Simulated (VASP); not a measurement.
# NaFeF3 (Cmcm) in VASP: single point with r2SCAN+U

Aim: the single point of NaFeF3 with r2SCAN+U.

Everything below comes from runs of VASP 6.6.1. Logs are shortened: lines on timing, memory, paths and dates and some standing lists are left out, and cuts for length are marked.

## (1) The cell of the first run

Symmetry: Cmcm, No. 63, orthorhombic system. The conventional cell has a = 3.138 Å, b = 10.209 Å, c = 7.459 Å, α = 90.00°, β = 90.00°, γ = 90.00°. Na (site symmetry m2m) has 8 F at 2.28 to 2.58 Å within 3.0 Å. Fe (site symmetry 2/m) has 6 F at 2.05 to 2.08 Å within 2.7 Å. F (site symmetry m2m) has 2 Fe at 2.05 Å and 2 Na at 2.28 Å and 4 F at 2.81 Å within 2.9 Å. Within 2.9 Å of F (site symmetry m) lie 2 Fe at 2.08 Å and 3 Na at 2.49 to 2.58 Å and 4 F at 2.74 to 2.89 Å.

## (2) Single point, r2SCAN+U, collinear spin, antiferromagnetic start

POSCAR reads:

```
NaFeF3
1.0
    1.5688700000     -5.1043500000      0.0000000000
    1.5688700000      5.1043500000      0.0000000000
    0.0000000000      0.0000000000      7.4587500000
Na Fe F
2 2 6
Direct
    0.2543000000      0.7457000000      0.2500000000
    0.7457000000      0.2543000000      0.7500000000
    0.0000000000      0.0000000000      0.0000000000
    0.0000000000      0.0000000000      0.5000000000
    0.9158000000      0.0842000000      0.2500000000
    0.0842000000      0.9158000000      0.7500000000
    0.3722000000      0.6278000000      0.9437000000
    0.6278000000      0.3722000000      0.4437000000
    0.6278000000      0.3722000000      0.0563000000
    0.3722000000      0.6278000000      0.5563000000
```

INCAR.step1 reads:

```
  ALGO = Normal
  EDIFF = 1E-4
  ENCUT = 520
  GGA = PE
  ISMEAR = -1
  ISPIN = 2
  KPAR = 2
  LASPH = True
  LCHARG = False
  LDAU = True
  LDAUJ = 0 0 0
  LDAUL = -1 2 -1
  LDAUTYPE = 2
  LDAUU = 0 3.1 0
  LMAXMIX = 4
  LREAL = False
  LWAVE = True
  MAGMOM = 0 0 4 -4 0 0 0 0 0 0
  NBANDS = 51
  NELM = 150
  PREC = Accurate
  SIGMA = 0.05
```

INCAR.step2 reads:

```
  ALGO = Normal
  EDIFF = 1E-7
  ENCUT = 520
  ISIF = 2
  ISMEAR = -1
  ISPIN = 2
  ISTART = 1
  KPAR = 2
  LASPH = True
  LCHARG = False
  LDAU = True
  LDAUJ = 0 0 0
  LDAUL = -1 2 -1
  LDAUPRINT = 1
  LDAUTYPE = 2
  LDAUU = 0 3.1 0
  LMAXMIX = 4
  LMIXTAU = True
  LORBIT = 11
  LREAL = False
  LWAVE = False
  MAGMOM = 0 0 4 -4 0 0 0 0 0 0
  METAGGA = R2SCAN
  NBANDS = 51
  NELM = 150
  PREC = Accurate
  SIGMA = 0.05
```

KPOINTS reads:

```
k-points
0
Gamma
  7 7 3
```

Potentials or basis: VASP PAW PBE potentials, release 64 (Na_pv, Fe, F).

The run is started by

```console
$ cat potpaw_PBE.64/Na_pv/POTCAR potpaw_PBE.64/Fe/POTCAR potpaw_PBE.64/F/POTCAR > POTCAR
$ cp INCAR.step1 INCAR
$ mpirun -np 2 vasp_std > vasp.out
$ cp INCAR.step2 INCAR
$ mpirun -np 2 vasp_std > vasp.out
```

OUTCAR:

```text
EDIFF = 1E-7
   ENCUT = 520
   ISIF = 2
   ISMEAR = -1
   ISPIN = 2
   ISTART = 1
   LASPH = True
   LORBIT = 11
   LREAL = False
   METAGGA = R2SCAN
   NELM = 150
   PREC = Accurate

 ion  position               nearest neighbor table
   1  0.254  0.746  0.250-   5 2.28   5 2.28
   2  0.746  0.254  0.750-   6 2.28   6 2.28
   3  0.000  0.000  0.000-   5 2.05   6 2.05   9 2.08   7 2.08   9 2.08   7 2.08
   4  0.000  0.000  0.500-   5 2.05   6 2.05   8 2.08  10 2.08   8 2.08  10 2.08
   5  0.916  0.084  0.250-   3 2.05   4 2.05   1 2.28   1 2.28
   6  0.084  0.916  0.750-   3 2.05   4 2.05   2 2.28   2 2.28
   7  0.372  0.628  0.944-   3 2.08   3 2.08
   8  0.628  0.372  0.444-   4 2.08   4 2.08
   9  0.628  0.372  0.056-   3 2.08   3 2.08
  10  0.372  0.628  0.556-   4 2.08   4 2.08

  LATTYP: Found a base centered orthorhombic cell.
 ALAT       =     3.1377400000
 B/A-ratio  =     3.2535200495
 C/A-ratio  =     2.3771090020

  Lattice vectors:

 A1 = (   1.5688700000,  -5.1043500000,   0.0000000000)
 A2 = (   1.5688700000,   5.1043500000,   0.0000000000)
 A3 = (   0.0000000000,   0.0000000000,   7.4587500000)

Analysis of symmetry for initial positions (statically):
=====================================================================
 Subroutine PRICEL returns:
 Original cell was already a primitive cell.

 Routine SETGRP: Setting up the symmetry group for a
 base centered orthorhombic supercell.

 Subroutine GETGRP returns: Found  8 space group operations
 (whereof  4 operations were pure point group operations)
 out of a pool of  8 trial point group operations.

The static configuration has the point symmetry C_2h.
 The point group associated with its full space group is D_2h.

Analysis of symmetry for dynamics (positions and initial velocities):
=====================================================================
 Subroutine PRICEL returns:
 Original cell was already a primitive cell.

 Routine SETGRP: Setting up the symmetry group for a
 base centered orthorhombic supercell.

 Subroutine GETGRP returns: Found  8 space group operations
 (whereof  4 operations were pure point group operations)
 out of a pool of  8 trial point group operations.

The dynamic configuration has the point symmetry C_2h.
 The point group associated with its full space group is D_2h.

Analysis of structural, dynamic, and magnetic symmetry:
=====================================================================
 Subroutine PRICEL returns:
 Original cell was already a primitive cell.

 Routine SETGRP: Setting up the symmetry group for a
 base centered orthorhombic supercell.

 Subroutine GETGRP returns: Found  8 space group operations
 (whereof  4 operations were pure point group operations)
 out of a pool of  8 trial point group operations.

The overall configuration has the point symmetry C_2h.
 The point group associated with its full space group is D_2h.

 Subroutine INISYM returns: Found  8 space group operations
 (whereof  4 operations are pure point group operations),
 and found     1 'primitive' translations

----------------------------------------------------------------------------------------

                                     Primitive cell

  volume of cell :     119.4603

  direct lattice vectors                    reciprocal lattice vectors
     1.568870000 -5.104350000  0.000000000     0.318700721 -0.097955665  0.000000000
     1.568870000  5.104350000  0.000000000     0.318700721  0.097955665  0.000000000
     0.000000000  0.000000000  7.458750000     0.000000000  0.000000000  0.134070722

  length of vectors
     5.340013296  5.340013296  7.458750000     0.333414849  0.333414849  0.134070722

  position of ions in fractional coordinates (direct lattice)
     0.254300000  0.745700000  0.250000000
     0.745700000  0.254300000  0.750000000
[... 154 lines left out ...]
  0.0000  0.4029 -0.2212  0.0000  0.4324

 occupancies and eigenvectors

  o =  0.0197  v =  0.0000  0.0000  0.0000  0.0000  0.0000  0.0000 -0.4298  0.5513  0.0000  0.7151      0.0000  0.0000  0.0000  0.0000  0.0000  0.0000  0.0000  0.0000  0.0000  0.0000
  o =  0.0213  v =  0.0000  0.0000  0.0000  0.0000  0.0000 -0.2357  0.0000  0.0000 -0.9718  0.0000      0.0000  0.0000  0.0000  0.0000  0.0000  0.0000  0.0000  0.0000  0.0000  0.0000
  o =  0.0769  v =  0.0000  0.0000  0.0000  0.0000  0.0000 -0.9718  0.0000  0.0000  0.2357  0.0000      0.0000  0.0000  0.0000  0.0000  0.0000  0.0000  0.0000  0.0000  0.0000  0.0000
  o =  0.0935  v =  0.0000  0.0000  0.0000  0.0000  0.0000  0.0000  0.6068  0.7628  0.0000 -0.2234      0.0000  0.0000  0.0000  0.0000  0.0000  0.0000  0.0000  0.0000  0.0000  0.0000
  o =  0.9521  v =  0.0000  0.0000  0.0000  0.0000  0.0000  0.0000  0.6687 -0.3379  0.0000  0.6623      0.0000  0.0000  0.0000  0.0000  0.0000  0.0000  0.0000  0.0000  0.0000  0.0000
  o =  0.9646  v =  0.0000 -0.7088  0.3560  0.0000 -0.6090  0.0000  0.0000  0.0000  0.0000  0.0000      0.0000  0.0000  0.0000  0.0000  0.0000  0.0000  0.0000  0.0000  0.0000  0.0000
  o =  0.9700  v =  0.0000 -0.4017  0.5059  0.0000  0.7633  0.0000  0.0000  0.0000  0.0000  0.0000      0.0000  0.0000  0.0000  0.0000  0.0000  0.0000  0.0000  0.0000  0.0000  0.0000
  o =  0.9715  v = -0.2870  0.0000  0.0000 -0.9579  0.0000  0.0000  0.0000  0.0000  0.0000  0.0000      0.0000  0.0000  0.0000  0.0000  0.0000  0.0000  0.0000  0.0000  0.0000  0.0000
  o =  1.0124  v = -0.9579  0.0000  0.0000  0.2870  0.0000  0.0000  0.0000  0.0000  0.0000  0.0000      0.0000  0.0000  0.0000  0.0000  0.0000  0.0000  0.0000  0.0000  0.0000  0.0000
  o =  1.0163  v =  0.0000 -0.5799 -0.7857  0.0000  0.2156  0.0000  0.0000  0.0000  0.0000  0.0000      0.0000  0.0000  0.0000  0.0000  0.0000  0.0000  0.0000  0.0000  0.0000  0.0000

atom =   4  type =  2  l = 2

 onsite density matrix

spin component  1

  0.0738  0.0000  0.0000  0.0127  0.0000
  0.0000  0.4638  0.1765  0.0000 -0.4029
  0.0000  0.1765  0.1691  0.0000 -0.2212
  0.0127  0.0000  0.0000  0.0244  0.0000
  0.0000 -0.4029 -0.2212  0.0000  0.4324

spin component  2

  1.0090  0.0000  0.0000  0.0113  0.0000
  0.0000  0.9829 -0.0225  0.0000  0.0082
  0.0000 -0.0225  0.9979  0.0000 -0.0066
  0.0113  0.0000  0.0000  0.9748  0.0000
  0.0000  0.0082 -0.0066  0.0000  0.9702

 occupancies and eigenvectors

  o =  0.0197  v =  0.0000  0.4298  0.5513  0.0000  0.7151  0.0000  0.0000  0.0000  0.0000  0.0000      0.0000  0.0000  0.0000  0.0000  0.0000  0.0000  0.0000  0.0000  0.0000  0.0000
  o =  0.0213  v = -0.2357  0.0000  0.0000  0.9718  0.0000  0.0000  0.0000  0.0000  0.0000  0.0000      0.0000  0.0000  0.0000  0.0000  0.0000  0.0000  0.0000  0.0000  0.0000  0.0000
  o =  0.0769  v = -0.9718  0.0000  0.0000 -0.2357  0.0000  0.0000  0.0000  0.0000  0.0000  0.0000      0.0000  0.0000  0.0000  0.0000  0.0000  0.0000  0.0000  0.0000  0.0000  0.0000
  o =  0.0935  v =  0.0000 -0.6068  0.7628  0.0000 -0.2234  0.0000  0.0000  0.0000  0.0000  0.0000      0.0000  0.0000  0.0000  0.0000  0.0000  0.0000  0.0000  0.0000  0.0000  0.0000
  o =  0.9521  v =  0.0000 -0.6687 -0.3379  0.0000  0.6623  0.0000  0.0000  0.0000  0.0000  0.0000      0.0000  0.0000  0.0000  0.0000  0.0000  0.0000  0.0000  0.0000  0.0000  0.0000
  o =  0.9646  v =  0.0000  0.0000  0.0000  0.0000  0.0000 -0.0000  0.7088  0.3560  0.0000 -0.6090      0.0000  0.0000  0.0000  0.0000  0.0000  0.0000  0.0000  0.0000  0.0000  0.0000
  o =  0.9700  v =  0.0000  0.0000  0.0000  0.0000  0.0000 -0.0000  0.4017  0.5059  0.0000  0.7633      0.0000  0.0000  0.0000  0.0000  0.0000  0.0000  0.0000  0.0000  0.0000  0.0000
  o =  0.9715  v =  0.0000  0.0000  0.0000  0.0000  0.0000 -0.2870 -0.0000 -0.0000  0.9579 -0.0000      0.0000  0.0000  0.0000  0.0000  0.0000  0.0000  0.0000  0.0000  0.0000  0.0000
  o =  1.0124  v =  0.0000  0.0000  0.0000  0.0000  0.0000 -0.9579 -0.0000  0.0000 -0.2870 -0.0000      0.0000  0.0000  0.0000  0.0000  0.0000  0.0000  0.0000  0.0000  0.0000  0.0000
  o =  1.0163  v =  0.0000  0.0000  0.0000  0.0000  0.0000 -0.0000  0.5799 -0.7857 -0.0000  0.2156      0.0000  0.0000  0.0000  0.0000  0.0000  0.0000  0.0000  0.0000  0.0000  0.0000

 number of electron      71.9999956 magnetization       0.0000000

 Free energy of the ion-electron system (eV)
  ---------------------------------------------------
  ext. energy  EPLUGINS =         0.00000000
  ---------------------------------------------------
  free energy    TOTEN  =       -79.44342505 eV

  energy without entropy =      -79.44342505  energy(sigma->0) =      -79.44342505

 E-fermi :   2.6705     XC(G=0): -10.4164

 val. band max:        1.5030179218   @ k =   0.2857   0.1429   0.0000
 cond. band min:       4.7303586867   @ k =   0.0000   0.0000   0.0000
 fundamental gap:      3.2273407649
 Fermi energy:         2.6705075137

 spin component 1

 k-point     1 :       0.0000    0.0000    0.0000
  band No.  band energies     occupation
      1     -23.6110      1.00000
      2     -23.4405      1.00000
      3     -23.1634      1.00000
      4     -23.0072      1.00000
      5     -22.8475      1.00000
      6     -22.6907      1.00000
[... 2441 lines left out ...]
     47      13.0530      0.00000
     48      13.2814      0.00000

 [... further k-points ...]

 [bands above 48 left out]

------------------------ aborting loop because EDIFF is reached ----------------------------------------

  FORCE on cell =-STRESS in cart. coord.  units (eV):
  Direction    XX          YY          ZZ          XY          YZ          ZX
  --------------------------------------------------------------------------------------
  -------------------------------------------------------------------------------------
  Total       -0.2227181     -0.4978975     -1.9589098      0.0000000      0.0000000      0.0000000
  in kB       -2.9870511     -6.6777020    -26.2725106      0.0000000      0.0000000      0.0000000
  external PRESSURE =     -11.9790879 kB  Pullay stress =       0.0000000 kB

 VOLUME and BASIS-vectors are now :
 -----------------------------------------------------------------------------
  energy-cutoff  :      520.00
  volume of cell :      119.46
      direct lattice vectors                 reciprocal lattice vectors
     1.568870000 -5.104350000  0.000000000     0.318700721 -0.097955665  0.000000000
     1.568870000  5.104350000  0.000000000     0.318700721  0.097955665  0.000000000
     0.000000000  0.000000000  7.458750000     0.000000000  0.000000000  0.134070722

 POSITION                                       TOTAL-FORCE (eV/Angst)
 -----------------------------------------------------------------------------------
      1.56887      2.50828      1.86469         0.000000      0.148217      0.000000
      1.56887     -2.50828      5.59406         0.000000     -0.148217     -0.000000
      0.00000      0.00000      0.00000         0.000000     -0.000000      0.000000
      0.00000      0.00000      3.72938         0.000000     -0.000000      0.000000
      1.56887     -4.24478      1.86469         0.000000     -0.092253     -0.000000
      1.56887      4.24478      5.59406         0.000000      0.092253      0.000000
      1.56887      1.30467      7.03882         0.000000      0.225581     -0.095450
      1.56887     -1.30467      3.30945         0.000000     -0.225581     -0.095450
      1.56887     -1.30467      0.41993         0.000000     -0.225581      0.095450
      1.56887      1.30467      4.14930         0.000000      0.225581      0.095450
 -----------------------------------------------------------------------------------
    total drift:                                0.000000      0.000000      0.000000

  FREE ENERGIE OF THE ION-ELECTRON SYSTEM (eV)
  ---------------------------------------------------
  free  energy   TOTEN  =       -79.4434250528 eV

  energy  without entropy=      -79.4434250527  energy(sigma->0) =      -79.44342505

 total charge

# of ion       s       p       d       tot
------------------------------------------
    1        0.031   5.981   0.000   6.012
    2        0.031   5.981   0.000   6.012
    3        0.240   0.317   6.078   6.635
    4        0.240   0.317   6.078   6.635
    5        1.737   4.413   0.000   6.149
    6        1.737   4.413   0.000   6.149
    7        1.736   4.394   0.000   6.130
    8        1.736   4.394   0.000   6.130
    9        1.736   4.394   0.000   6.130
   10        1.736   4.394   0.000   6.130
--------------------------------------------------
tot         10.959  38.998  12.156  62.113

 magnetization (x)

# of ion       s       p       d       tot
------------------------------------------
    1        0.000   0.000   0.000   0.000
    2        0.000   0.000   0.000   0.000
    3        0.018   0.015   3.768   3.801
    4       -0.018  -0.015  -3.768  -3.801
    5        0.000   0.000   0.000   0.000
    6        0.000   0.000   0.000   0.000
    7        0.004   0.040   0.000   0.044
    8       -0.004  -0.040   0.000  -0.044
    9        0.004   0.040   0.000   0.044
   10       -0.004  -0.040   0.000  -0.044
--------------------------------------------------
tot          0.000   0.000   0.000   0.000
```

Run time: 14 min. Hardware: 2 MPI ranks of Intel Xeon 6975P-C (Granite Rapids), shared host; peak memory 0.57 GiB.

What came out:

```yaml
Free_energy: -79.4434 eV
Pressure: -1.2 GPa
Largest_force: 0.245 eV/Å
Band_gap_on_the_k_mesh: 3.23 eV (least direct gap 3.39 eV)
Net_moment: 0.00 μB per cell
Site_moments: Na +0.00; Fe +3.80, -3.80; F +0.00, +0.04, -0.04 (each value once) μB
Valence_electrons_inside_the_program's_atomic_spheres: Na 6.01; Fe 6.63; F 6.15, 6.13 (each value once)
```

Forces in eV/Å, atoms in the order of the input:
```
Na   0.000  0.148  0.000
Na   0.000 -0.148  0.000
Fe   0.000  0.000  0.000
Fe   0.000  0.000  0.000
F    0.000 -0.092  0.000
F    0.000  0.092  0.000
F    0.000  0.226 -0.095
F    0.000 -0.226 -0.095
F    0.000 -0.226  0.095
F    0.000  0.226  0.095
```

Eigenvalues of the final occupation matrices:
| site | spin | trace | eigenvalues |
| --- | --- | --- | --- |
| site 3 d | 1 | 4.93 | 0.96 0.97 0.97 1.01 1.02 |
| site 3 d | 2 | 1.16 | 0.02 0.02 0.08 0.09 0.95 |
| site 4 d | 1 | 1.16 | 0.02 0.02 0.08 0.09 0.95 |
| site 4 d | 2 | 4.93 | 0.96 0.97 0.97 1.01 1.02 |

Caveat: the PAW data sets were made with another functional, which shifts forces and pressure a little. A k mesh can miss the band edges.
